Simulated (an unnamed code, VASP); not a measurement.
# BaLiF3 in two plane-wave programs

One calculation is typed for both programs; each brings its own data sets. How far apart do they land? The cell is taken from a series of runs on this material, whose earlier steps may have relaxed, scaled, displaced or heated it; both programs get it as it stands.

Calculated with the unnamed code; plane waves, with VASP 6.6.1 beside it; BLYP with D3(BJ).

## 1. The starting structure

It takes space group Pm-3m (No. 221, cubic). Conventional cell: a = 3.989 Å, b = 3.989 Å, c = 3.989 Å, α = 90.00°, β = 90.00°, γ = 90.00°. Ba has 12 F at 2.82 Å nearest. Li has 6 F at 1.99 Å nearest. Nearest to F lie 2 Li at 1.99 Å and 4 Ba at 2.82 Å. Farther neighbours and most contacts between anions are not listed.

## 2. The unnamed code: relaxation of cell and atoms, BLYP with D3(BJ)

The unnamed code runs on its default PAW (the set named soft_2) files.

The relaxed volume is the usual yardstick between codes: in a stiff, nearly cubic crystal its relative difference is about their pressure difference at one cell divided by the bulk modulus.

Input file input.yaml:

```yaml
crystal:
  lattice:
    - [3.98858164, 0.0, 0.0]
    - [0.0, 3.98858164, 0.0]
    - [0.0, 0.0, 3.98858164]
  atoms:
    - { symbol: Ba, position: [0.0, 0.0, 0.0] }
    - { symbol: Li, position: [0.5, 0.5, 0.5] }
    - { symbol: F, position: [0.0, 0.5, 0.5] }
    - { symbol: F, position: [0.5, 0.5, 0.0] }
    - { symbol: F, position: [0.5, 0.0, 0.5] }
kpoints:
  mp_grid: { grid: [6, 6, 6] }
hamiltonian:
  xc: blyp
  dispersion: d3bj
scf:
  occupations: { method: gaussian, width: 0.02 }
output:
  forces: true
  stress: true
  eigenvalues: true
relax:
  adjacent_minimum: "off"
  f_tol: 0.005
  max_steps: 60
  cell: { stress_tol: 0.03 }
```

Command:

```bash
$ dft run input.yaml --threads 4 --pin off --max-ram 16384MiB --backend cpu --events-out ev --progress --plain --runs-dir out
```

Numbers of over 12 decimals in the logs are rounded to 6 here.

Log:

```text
Engine: dft, x86_64-unknown-linux-gnu
Pseudopotentials: kind: paw
Pseudopotential: Ba, paw, valence charge 10, recommended cutoff 420 eV (normal), Ba.paw
Pseudopotential: Li, paw, valence charge 3, recommended cutoff 420 eV (normal), Li.paw
Pseudopotential: F, paw, valence charge 7, recommended cutoff 420 eV (normal), F.paw
Functional definition: BLYP
  parameter beta = 0.0042
  parameter a = 0.04918
  parameter b = 0.132
  parameter c = 0.2533
  parameter d = 0.349
  exchange = b88_x(beta = beta)
  correlation = lyp_c(a = a, b = b, c = c, d = d)
Crystal: 5 atoms, lattice volume = 63.453 Å³
Basis set: ecut = 420 eV, 1237 PW (Γ), exchange–correlation on 54×54×54 points (8 copies of the dense FFT grid, shifted against one another)
Bands: 22, of which v1, the nominal top of the filled ones, is band 17 counted from 1 (16 counted from 0)
Symmetry: 48 space group operations
Space group: Pm-3m (ITA 221), of the structure as read, at distance tolerance 4.0e-5 Å
k-points: 20 of 216
Non-local potential: Ba, projectors of the file, l = 0: 3, l = 1: 2, l = 2: 2, l = 3: 2
Non-local potential: Li, projectors of the file, l = 0: 3, l = 1: 2, l = 2: 1
Non-local potential: F, projectors of the file, l = 0: 2, l = 1: 2, l = 2: 1
PAW form: soft (Blöchl's): semilocal exchange-correlation on the pseudo side does not see the compensation charge
PAW frozen core: Ba, regenerated for the run's functional, and the local potential with it (the file was generated under x = pbe(κ = 0.804, μ = 0.219515), c = pbe(β = 0.066725))
PAW frozen core: F, regenerated for the run's functional, and the local potential with it (the file was generated under x = pbe(κ = 0.804, μ = 0.219515), c = pbe(β = 0.066725))
PAW one-centre angular grid: Ba, 194 points (default); XC on 64 Gauss nodes
PAW one-centre angular grid: Li, 110 points (default); XC on 96 Gauss nodes
PAW one-centre angular grid: F, 110 points (default); XC on 64 Gauss nodes
Initial density: superposition of atomic densities (neutral atoms: chi_scale 0, normalization atom), corrected by the library's trained network
Initial wavefunctions: pseudopotential atomic-orbital guess
Functional: x = b88, c = lyp
SCF iter   1: F=—  HF=-8617.311116 eV  |F-HF|=—  |Δ(HF+E_count)|=         —  Δρ=1.28e-2  dr2=5.54e-2  ethr=1.77e-3  ⟨swp⟩=10.8  Hψ=2979  notcnv=0
preconditioner: auto → Resta (q_TF=auto, 2.459 Å⁻¹)  ε∞=3.4  [insulator: Δε(μ)=7.118 eV  Ē_g=17.115 eV  σ=0.020 eV  W_gap=1.00  n_scr=18 (ndim 8)  ℏωp=26.4 eV  f_vac=0.000  D(μ)=0.00/eV (n_scr^D=0)  ε∞_Penn≈3.4]
SCF iter   2: F=—  HF=-8617.296985 eV  |F-HF|=—  |Δ(HF+E_count)|=   1.41e-2  Δρ=2.96e-3  dr2=3.07e-3  ethr=1.63e-4  ⟨swp⟩=2.6  Hψ=986  notcnv=0  defer=19
SCF iter   3: F=—  HF=-8617.296366 eV  |F-HF|=—  |Δ(HF+E_count)|=   6.19e-4  Δρ=8.75e-4  dr2=2.03e-4  ethr=9.03e-6  ⟨swp⟩=2.0  Hψ=674  notcnv=0  defer=20
SCF iter   4: F=—  HF=-8617.296459 eV  |F-HF|=—  |Δ(HF+E_count)|=   9.29e-5  Δρ=1.43e-4  dr2=1.61e-5  ethr=5.97e-7  ⟨swp⟩=2.0  Hψ=765  notcnv=0  defer=20
SCF iter   5: F=—  HF=-8617.295650 eV  |F-HF|=—  |Δ(HF+E_count)|=   8.09e-4  Δρ=4.71e-5  dr2=1.09e-6  ethr=4.74e-8  ⟨swp⟩=2.0  Hψ=760  notcnv=0  defer=20
SCF iter   6: F=-8617.295650 eV  HF=-8617.295650 eV  |F-HF|=1.27e-8  |Δ(HF+E_count)|=   1.64e-7  Δρ=5.54e-6  dr2=3.51e-8  ethr=2.94e-10  ⟨swp⟩=9.8  Hψ=2255  notcnv=0
SCF 1 converged in 6 iterations: F = -8617.295650 eV  dr2 = 3.51e-8
  greatest PAW one-centre occupation: 1.000 electrons in one spin orbital (limit 2), on the Li atom at site 1 (counted from 0), in its partial waves of l = 0
relax step   1: F+E_penalty+E_count = -8617.29564968 eV  Δ(F+E_penalty+E_count) = +0.000e0 eV  max|allowed force component| = 2.532e-29 eV/Å  Δτ_max = 0.0000 Å  P = +0.339 GPa  Ω = 63.453 Å³  (6 SCF iters, dr2 threshold 1.00e-7 eV, accepted)
[...]
relax step   2: F+E_penalty+E_count = -8617.29489762 eV  Δ(F+E_penalty+E_count) = +7.521e-4 eV  max|allowed force component| = 5.838e-30 eV/Å  Δτ_max = 0.0000 Å  P = -0.010 GPa  Ω = 63.715 Å³  energy of the carried Pulay correction = -1.019e-3 eV  (4 SCF iters, dr2 threshold 2.88e-7 eV, accepted)
[...]
relax step   3: F+E_penalty+E_count = -8617.29616114 eV  Δ(F+E_penalty+E_count) = -1.264e-3 eV  max|allowed force component| = 5.801e-30 eV/Å  Δτ_max = 0.0000 Å  P = +0.025 GPa  Ω = 63.715 Å³  stress off target by 2.50e-2 GPa  SCF on the basis re-selected at this cell (its energy is not comparable with the rows above)  (6 SCF iters)
basis re-selected at this cell: Δ(F+E_penalty+E_count) = -1.264e-3 eV, ΔP = +0.035 GPa vs the last step (what re-selecting the basis moved, of the pressure what is left beyond the Pulay correction that the steps carried, after the strain that the cell walked since its last selection, with what the two solves' SCF thresholds leave and, on support functions, any second-order correction that the steps lacked; it is no m [...]
SCF converged after 6 iterations
Free energy (F): -8617.296161 eV
Harris-Foulkes:  -8617.296161 eV  (|F-HF|=3.64e-12)
Internal energy: -8617.296161 eV  (E = F + TS)
E sigma→0 (E₀):  -8617.296161 eV
Fermi energy:    8.545497 eV
--- Per-component energies (eV) ---
  E_band       = -141.511486
  E_kinetic    = 814.664803
  E_local      = -1923.575012  (includes V_loc(G=0)·N_el)
  E_nonlocal   = 246.670261
  E_hartree    = 712.995396
  E_xc         = -417.827587
  E_vxc        = -455.103528  (∫ρ·V_xc dr)
  E_paw        = -5880.732765  (= ΣΔE_a)
  E_vpaw       = -250.165141  (= ΣTr[D̂ρ^β])
  E_aug_tail   = 0.006246  (compensation charges beyond the density's cutoff)
  E_ewald      = -2167.624343
  E_disp       = -1.962229  (pairwise vdW)
  E_core_change = 0.089067  (= ΣΔE_core)
  E_smearing   = -0.000000  (= −TS)
  E_closure    = 0.000000  (closes the sum)
  Σ components = -8617.296161   (vs F -8617.296161, Δ=0.00e0)
--- Forces (eV/Å), atoms counted from 1 ---
  atom   1  Ba     0.00000000     0.00000000    -0.00000000
  atom   2  Li    -0.00000000     0.00000000     0.00000000
  atom   3  F      0.00000000     0.00000000    -0.00000000
  atom   4  F     -0.00000000    -0.00000000     0.00000000
  atom   5  F     -0.00000000    -0.00000000     0.00000000
  max |Σ_I F_I| component: 9.59e-30 eV/Å
--- Stress (GPa, compression-positive) ---
        0.024964      -0.000000      -0.000000
       -0.000000       0.024964       0.000000
       -0.000000       0.000000       0.024964
  P = ⅓ Tr σ = 0.0250 GPa (0.250 kbar)
--- Band table (eV; the first three rows and the last of 20) ---
  k-point 0: bands = [... 13 lower, 4.2590, 5.0820, 5.0820, 5.0820, 12.0090, 12.0090, 13.4969, 15.1653, ... 1 higher]
  k-point 1: bands = [... 13 lower, 4.2101, 4.8497, 5.0011, 5.0011, 12.3292, 12.4739, 14.0677, 15.2504, ... 1 higher]
  k-point 2: bands = [... 13 lower, 4.2261, 4.3714, 4.7967, 4.7967, 13.0133, 13.4067, 15.4444, 15.6876, ... 1 higher]
  k-point 19: bands = [... 13 lower, 4.8864, 4.9340, 4.9340, 4.9340, 13.3570, 13.3570, 13.3570, 17.1189, ... 1 higher]
--- Relaxed structure (2 steps of the walk, 2 accepted, 1 SCFs on fresh bases) ---
  F+E_penalty+E_count = -8617.29616114 eV   max|allowed force component| = 5.801e-30 eV/Å   (the final SCF, on the basis selected at the relaxed cell)
  cell:  # Å, volume = 63.7145 Å³
    - [3.994044, 0, 0]
    - [0, 3.994044, 0]
    - [0, 0, 3.994044]
  atoms:
    - { symbol: Ba, position: [0, 0, 0] }
    - { symbol: Li, position: [0.5, 0.5, 0.5] }
    - { symbol: F, position: [0, 0.5, 0.5] }
    - { symbol: F, position: [0.5, 0.5, 0] }
    - { symbol: F, position: [0.5, 0, 0.5] }
```

The job ended after 1.6 s (4 threads of Intel Xeon 6975P-C (Granite Rapids), shared host; peak memory 0.39 GiB).

## 3. VASP: relaxation of cell and atoms, BLYP with D3(BJ)

The same cell, functional (in two slightly different forms), mesh and smearing now go to VASP, with its own data sets.

Lines of VASP's logs that name or quote its potential files are left out.

Input file INCAR:

```
AGGAC = 1.0 ; AGGAX = 1.0
ALDAC = 0.0 ; ALDAX = 1.0
ALGO = Normal ; EDIFF = 1E-6
EDIFFG = -0.005 ; ENCUT = 600
GGA = B5 ; IBRION = 2
ISIF = 3 ; ISMEAR = 0
IVDW = 12 ; LASPH = T
LCHARG = F ; LREAL = F
LWAVE = F ; NELM = 80
NSW = 80 ; PREC = Accurate
SIGMA = 0.02 ; VDW_A1 = 0.4298
VDW_A2 = 4.2359 ; VDW_S6 = 1.0
VDW_S8 = 2.6996
```

Input file POSCAR:

```
BaLiF3
1.0
    3.9885816400      0.0000000000      0.0000000000
    0.0000000000      3.9885816400      0.0000000000
    0.0000000000      0.0000000000      3.9885816400
Ba Li F
1 1 3
Direct
    0.0000000000      0.0000000000      0.0000000000
    0.5000000000      0.5000000000      0.5000000000
    0.0000000000      0.5000000000      0.5000000000
    0.5000000000      0.5000000000      0.0000000000
    0.5000000000      0.0000000000      0.5000000000
```

Input file KPOINTS:

```
k-points
0
Gamma
  6 6 6
```

Potentials, in the order of the species: Ba_sv, Li_sv and F (PBE family, release 64).

Command:

```bash
$ mpirun -np 1 vasp_std > vasp.out
```

Log:

```text
[banner, memory and clock lines left out]
POSCAR found type information on POSCAR BaLiF
 POSCAR found :  3 types and       5 ions
|                                                                             |
|                                                                             |
|     You enforced a specific xc type in the INCAR file but a different       |
|     [... a line on the potential file left out ...]
|     I HOPE YOU KNOW WHAT YOU ARE DOING!                                     |
|                                                                             |

 LDA part: xc-table for (Slater(with rela. corr.)+VWN5), standard interpolation
 POSCAR, INCAR and KPOINTS ok, starting setup
 FFT: planning ... GRIDC
 FFT: planning ... GRID_SOFT
 FFT: planning ... GRID
 WAVECAR not read
 entering main loop
N       E                     dE             d eps       ncg     rms          rms(c)
DAV:   1     0.262656465322E+03    0.26266E+03   -0.20752E+04   840   0.183E+03
DAV:   2    -0.139154539050E+02   -0.27657E+03   -0.26790E+03  1097   0.384E+02
DAV:   3    -0.280805284757E+02   -0.14165E+02   -0.14139E+02  1305   0.831E+01
DAV:   4    -0.286057239014E+02   -0.52520E+00   -0.52460E+00  1254   0.118E+01
DAV:   5    -0.286168184574E+02   -0.11095E-01   -0.11094E-01  1122   0.130E+00    0.987E+00
DAV:   6    -0.260638328774E+02    0.25530E+01   -0.11138E+01   908   0.267E+01    0.421E+00
DAV:   7    -0.260548895525E+02    0.89433E-02   -0.77409E-01  1139   0.564E+00    0.229E+00
DAV:   8    -0.260262010919E+02    0.28688E-01   -0.13803E-01   940   0.347E+00    0.465E-01
DAV:   9    -0.260230066032E+02    0.31945E-02   -0.35116E-02  1026   0.129E+00    0.149E-01
DAV:  10    -0.260232591934E+02   -0.25259E-03   -0.61306E-03   955   0.591E-01    0.855E-02
DAV:  11    -0.260230882206E+02    0.17097E-03   -0.83700E-04  1010   0.206E-01    0.150E-02
DAV:  12    -0.260230961161E+02   -0.78955E-05   -0.62054E-05  1195   0.436E-02    0.148E-02
DAV:  13    -0.260230946498E+02    0.14663E-05   -0.11232E-05  1004   0.232E-02    0.387E-03
DAV:  14    -0.260230947709E+02   -0.12105E-06   -0.56462E-07   585   0.546E-03
   1 F= -.27992744E+02 E0= -.27992744E+02  d E =-.279927E+02
       N       E                     dE             d eps       ncg     rms          rms(c)
DAV:   1    -0.260992327091E+02   -0.76138E-01   -0.10423E+00   840   0.851E+00    0.178E+00
DAV:   2    -0.260528223560E+02    0.46410E-01   -0.23759E-01   840   0.352E+00    0.297E-01
DAV:   3    -0.260505459136E+02    0.22764E-02   -0.62468E-03  1135   0.607E-01    0.178E-01
DAV:   4    -0.260497418458E+02    0.80407E-03   -0.30147E-03  1183   0.332E-01    0.470E-02
DAV:   5    -0.260497595447E+02   -0.17699E-04   -0.15269E-04  1031   0.854E-02    0.236E-02
DAV:   6    -0.260497687307E+02   -0.91860E-05   -0.17290E-05  1300   0.321E-02    0.390E-03
DAV:   7    -0.260497688881E+02   -0.15732E-06   -0.11370E-06   681   0.693E-03
   2 F= -.27995885E+02 E0= -.27995885E+02  d E =-.314128E-02
       N       E                     dE             d eps       ncg     rms          rms(c)
DAV:   1    -0.260526740777E+02   -0.29053E-02   -0.10696E-02   840   0.862E-01    0.180E-01
DAV:   2    -0.260522021319E+02    0.47195E-03   -0.24616E-03   850   0.358E-01    0.303E-02
DAV:   3    -0.260521793812E+02    0.22751E-04   -0.64015E-05  1114   0.621E-02    0.180E-02
DAV:   4    -0.260521715043E+02    0.78769E-05   -0.30766E-05  1163   0.337E-02    0.481E-03
DAV:   5    -0.260521715802E+02   -0.75905E-07   -0.16047E-06   785   0.868E-03
   3 F= -.27995930E+02 E0= -.27995930E+02  d E =-.318623E-02
[... lines that VASP prints between these steps are left out, but for these:]
 reached required accuracy - stopping structural energy minimisation
```

[end of part 1 of 2]

[Lines on the potential files, build, host, timing and source positions are cut from VASP's logs without a mark.]

[Logs are printed without paths, hosts, clocks, repeated set-up lines and the standing remarks that a program may print on its own settings, such as how far it seeks lower states.]

[Hosts, paths, dates, database ids (printed as entryN), source tags and the programs' standing remarks are cut or masked in the printed files.]

[VASP runs that did not converge can be left out without a line of their own.]
